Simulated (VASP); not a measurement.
# LaSi2Ir2 (P4/nmm) in VASP: single point with PBEsol

Aim: the single point of LaSi2Ir2 with PBEsol.

Program: VASP 6.6.1. These are calculated values, not measurements. Logs are shortened: lines on timing, memory, paths and dates and some standing lists are left out, and cuts for length are marked.

## 1. The structure

Symmetry: P4/nmm, No. 129, tetragonal system. The conventional cell has a = 4.174 Å, b = 4.174 Å, c = 9.919 Å, α = 90.00°, β = 90.00°, γ = 90.00°. Around La (site symmetry 4mm) lie 8 Ir at 3.17 to 3.29 Å and 8 Si at 3.20 to 3.21 Å. Si (site symmetry 4mm) is surrounded by 5 Ir at 2.44 Å. Around Si (site symmetry -4m2) lie 4 Ir at 2.43 Å. Ir (site symmetry 4mm) is surrounded by 5 Si at 2.43 to 2.44 Å. Ir (site symmetry -4m2) is surrounded by 4 Si at 2.44 Å.

The cell is a database's computed one.

## 2. Single point, PBEsol

The input, INCAR:

```
SYSTEM = LaSi2Ir2
PREC = Accurate
ENCUT = 520
EDIFF = 1E-7
ISMEAR = -1
SIGMA = 0.1
LREAL = .FALSE.
LASPH = .TRUE.
NELM = 100
ALGO = Normal
ISIF = 2
LWAVE = .FALSE.
LCHARG = .FALSE.
GGA = PS
NBANDS = 48
```

The input, KPOINTS:

```
regular mesh
0
G
  12 12 6
  0 0 0
```

The input, POSCAR:

```
LaSi2Ir2
1.0
    4.1738811600      0.0000000000      0.0000000000
    0.0000000000      4.1738811600      0.0000000000
    0.0000000000      0.0000000000      9.9194339987
La Si Ir
2 4 4
Direct
    0.0000000000      0.5000000000      0.2559051899
    0.5000000000      0.0000000000      0.7440948101
    0.5000000000      0.0000000000      0.1280259623
    0.0000000000      0.5000000000      0.8719740377
    0.5000000000      0.5000000000      0.5000000000
    0.0000000000      0.0000000000      0.5000000000
    0.5000000000      0.0000000000      0.3736643909
    0.0000000000      0.5000000000      0.6263356091
    0.5000000000      0.5000000000      0.0000000000
    0.0000000000      0.0000000000      0.0000000000
```

Potentials or basis: VASP PAW PBE potentials, release 64 (La, Si, Ir).

Launch:

```sh
$ cat potpaw_PBE.64/La/POTCAR potpaw_PBE.64/Si/POTCAR potpaw_PBE.64/Ir/POTCAR > POTCAR
$ mpirun -np 1 vasp_std > vasp.out
```

OUTCAR:

```text
SYSTEM = LaSi2Ir2
   PREC = Accurate
   ENCUT = 520
   EDIFF = 1E-7
   ISMEAR = -1
   LREAL = .FALSE.
   LASPH = .TRUE.
   NELM = 100
   ISIF = 2
   GGA = PS

 ion  position               nearest neighbor table
   1  0.000  0.500  0.256-   7 3.17   7 3.17   7 3.17   7 3.17   6 3.20   5 3.20   5 3.20   6 3.20
                             3 3.21   3 3.21   3 3.21   3 3.21  10 3.29   9 3.29  10 3.29   9 3.29
   2  0.500  0.000  0.744-   8 3.17   8 3.17   8 3.17   8 3.17   6 3.20   6 3.20   5 3.20   5 3.20
                             4 3.21   4 3.21   4 3.21   4 3.21   9 3.29  10 3.29  10 3.29   9 3.29
   3  0.500  0.000  0.128-   7 2.44   9 2.44  10 2.44   9 2.44  10 2.44   1 3.21   1 3.21   1 3.21
                             1 3.21
   4  0.000  0.500  0.872-   8 2.44   9 2.44  10 2.44  10 2.44   9 2.44   2 3.21   2 3.21   2 3.21
                             2 3.21
   5  0.500  0.500  0.500-   7 2.43   8 2.43   7 2.43   8 2.43   6 2.95   6 2.95   6 2.95   6 2.95
                             1 3.20   2 3.20   2 3.20   1 3.20
   6  0.000  0.000  0.500-   7 2.43   8 2.43   8 2.43   7 2.43   5 2.95   5 2.95   5 2.95   5 2.95
                             2 3.20   1 3.20   2 3.20   1 3.20
   7  0.500  0.000  0.374-   5 2.43   6 2.43   5 2.43   6 2.43   3 2.44   1 3.17   1 3.17   1 3.17
                             1 3.17
   8  0.000  0.500  0.626-   5 2.43   6 2.43   6 2.43   5 2.43   4 2.44   2 3.17   2 3.17   2 3.17
                             2 3.17
   9  0.500  0.500  0.000-   3 2.44   4 2.44   3 2.44   4 2.44  10 2.95  10 2.95  10 2.95  10 2.95
                             1 3.29   2 3.29   2 3.29   1 3.29
  10  0.000  0.000  0.000-   3 2.44   4 2.44   4 2.44   3 2.44   9 2.95   9 2.95   9 2.95   9 2.95
                             2 3.29   1 3.29   2 3.29   1 3.29

  LATTYP: Found a simple tetragonal cell.
 ALAT       =     4.1738811600
 C/A-ratio  =     2.3765492161

  Lattice vectors:

 A1 = (   4.1738811600,   0.0000000000,   0.0000000000)
 A2 = (   0.0000000000,   4.1738811600,   0.0000000000)
 A3 = (   0.0000000000,   0.0000000000,   9.9194339987)

Analysis of symmetry for initial positions (statically):
=====================================================================
 Subroutine PRICEL returns:
 Original cell was already a primitive cell.

 Routine SETGRP: Setting up the symmetry group for a
 simple tetragonal supercell.

 Subroutine GETGRP returns: Found 16 space group operations
 (whereof  8 operations were pure point group operations)
 out of a pool of 16 trial point group operations.

The static configuration has the point symmetry D_2d.
 The point group associated with its full space group is D_4h.

Analysis of symmetry for dynamics (positions and initial velocities):
=====================================================================
[... 136 lines left out ...]
   TEBEG  =    0.0;   TEEND  =   0.0 temperature during run
   PSTRESS=    0.0 pullay stress
   NELECT =      74.0000    total number of electrons
   NUPDOWN=      -1.0000    fix difference up-down
   EMIN   =  10.00;   EMAX   =-10.00  energy-range for DOS
   EFERMI =   0.00;   METHOD = LEGACY
   ISMEAR =    -1;   SIGMA  =   0.10  broadening in eV -4-tet -1-fermi 0-gaus
   EFERMI_NEDOS =   21; number of points for ismear=-14 and -15
   IALGO  =     38    algorithm
   IMIX   =      4    mixing-type and parameters
     AMIX     =   0.40;   BMIX     =  1.00
     AMIX_MAG =   1.60;   BMIX_MAG =  1.00
  volume/ion in A,a.u.               =      17.28       116.62
  Fermi-wavevector in a.u.,A,eV,Ry     =   1.233947  2.331821 20.716562  1.522624
  Thomas-Fermi vector in A             =   2.368657
   LORBIT       =      0    0 simple, 1 ext, 2 COOP (PROOUT), +10 PAW based schemes
   GGA     = PS    functional components
   LHFCALC =     F    Hartree Fock is set to
   AEXX    =    0.0000 exact exchange contribution
   IVDW    =     0    specifies the selected vdW correction
   LEPSILON=     F    determine dielectric tensor
   LRPA    =     F    only Hartree local field effects (RPA)
 non-spin polarized calculation
  energy-cutoff  :      520.00
  volume of cell :      172.81
 maximum number of plane-waves:      4678
 NGX is ok and might be reduce to    32
   NGX = 15   NGY = 15   NGZ = 37

 number of electron      73.9999996 magnetization

 Free energy of the ion-electron system (eV)
  ---------------------------------------------------
  ext. energy  EPLUGINS =         0.00000000
  ---------------------------------------------------
  free energy    TOTEN  =       -83.68247259 eV

  energy without entropy =      -83.50447117  energy(sigma->0) =      -83.59347188

 E-fermi :   9.6190     XC(G=0): -11.9492

 val. band max:        9.6154334696   @ k =   0.1667   0.0000   0.1667
 cond. band min:       9.6200285616   @ k =   0.2500   0.0000   0.0000
 fundamental gap:      0.0045950920
 Fermi energy:         9.6189927255

 k-point     1 :       0.0000    0.0000    0.0000
  band No.  band energies     occupation
      1     -22.1934      2.00000
      2     -22.1896      2.00000
      3      -6.4663      2.00000
      4      -6.2413      2.00000
      5      -5.9300      2.00000
      6      -5.9300      2.00000
[... 1213 lines left out ...]
     47      12.6252      0.00000
     48      12.6411      0.00000

 [... further k-points ...]
[... 5 lines left out ...]
  --------------------------------------------------------------------------------------
  -------------------------------------------------------------------------------------
  Total        0.3374017      0.3374017      0.2728296      0.0000000      0.0000000      0.0000000
  in kB        3.1281728      3.1281728      2.5295017      0.0000000      0.0000000      0.0000000
  external PRESSURE =       2.9286157 kB  Pullay stress =       0.0000000 kB

 VOLUME and BASIS-vectors are now :
 -----------------------------------------------------------------------------
  energy-cutoff  :      520.00
  volume of cell :      172.81
      direct lattice vectors                 reciprocal lattice vectors
     4.173881160  0.000000000  0.000000000     0.239585163  0.000000000  0.000000000
     0.000000000  4.173881160  0.000000000     0.000000000  0.239585163  0.000000000
     0.000000000  0.000000000  9.919433999     0.000000000  0.000000000  0.100812204

 POSITION                                       TOTAL-FORCE (eV/Angst)
 -----------------------------------------------------------------------------------
      0.00000      2.08694      2.53843         0.000000     -0.000000     -0.006796
      2.08694      0.00000      7.38100        -0.000000     -0.000000      0.006796
      2.08694      0.00000      1.26995         0.000000      0.000000      0.033001
      0.00000      2.08694      8.64949        -0.000000     -0.000000     -0.033001
      2.08694      2.08694      4.95972         0.000000      0.000000      0.000000
      0.00000      0.00000      4.95972        -0.000000     -0.000000      0.000000
      2.08694      0.00000      3.70654        -0.000000     -0.000000     -0.044226
      0.00000      2.08694      6.21289        -0.000000      0.000000      0.044226
      2.08694      2.08694      0.00000        -0.000000      0.000000      0.000000
      0.00000      0.00000      0.00000        -0.000000     -0.000000      0.000000
 -----------------------------------------------------------------------------------
    total drift:                                0.000000     -0.000000     -0.000000

  FREE ENERGIE OF THE ION-ELECTRON SYSTEM (eV)
  ---------------------------------------------------
  free  energy   TOTEN  =       -83.6824725874 eV

  energy  without entropy=      -83.5044711707  energy(sigma->0) =      -83.59347188
```

stdout:

```text
POSCAR found type information on POSCAR LaSiIr
 POSCAR found :  3 types and      10 ions
 scaLAPACK will be used
 -----------------------------------------------------------------------------
|                                                                             |
|                                                                             |
|     You enforced a specific xc type in the INCAR file but a different       |
|     I HOPE YOU KNOW WHAT YOU ARE DOING!                                     |
|                                                                             |
 -----------------------------------------------------------------------------

 LDA part: xc-table for (Slater+PW92), standard interpolation
 POSCAR, INCAR and KPOINTS ok, starting setup
 FFT: planning ... GRIDC
 FFT: planning ... GRID_SOFT
 FFT: planning ... GRID
 WAVECAR not read
 entering main loop
```

It took 24 min on 1 thread of Intel Xeon Platinum 8259CL at 2.50GHz (Skylake/Cascade Lake), shared host; peak memory 0.88 GiB.

Results:

| Quantity | Value |
| --- | --- |
| Free energy | -83.6825 eV |
| Pressure | 0.3 GPa |
| Largest force | 0.044 eV/Å |
| Band gap on the k mesh | none (metal or under the smearing width) |

Forces on the atoms (eV/Å):
```
La   0.000  0.000 -0.007
La   0.000  0.000  0.007
Si   0.000  0.000  0.033
Si   0.000  0.000 -0.033
Si   0.000  0.000  0.000
Si   0.000  0.000  0.000
Ir   0.000  0.000 -0.044
Ir   0.000  0.000  0.044
Ir   0.000  0.000  0.000
Ir   0.000  0.000  0.000
```

Caveat: the PAW data sets were made with another functional, which shifts forces and pressure a little. Spin-orbit coupling is left out, which matters for the levels of Ir, La.
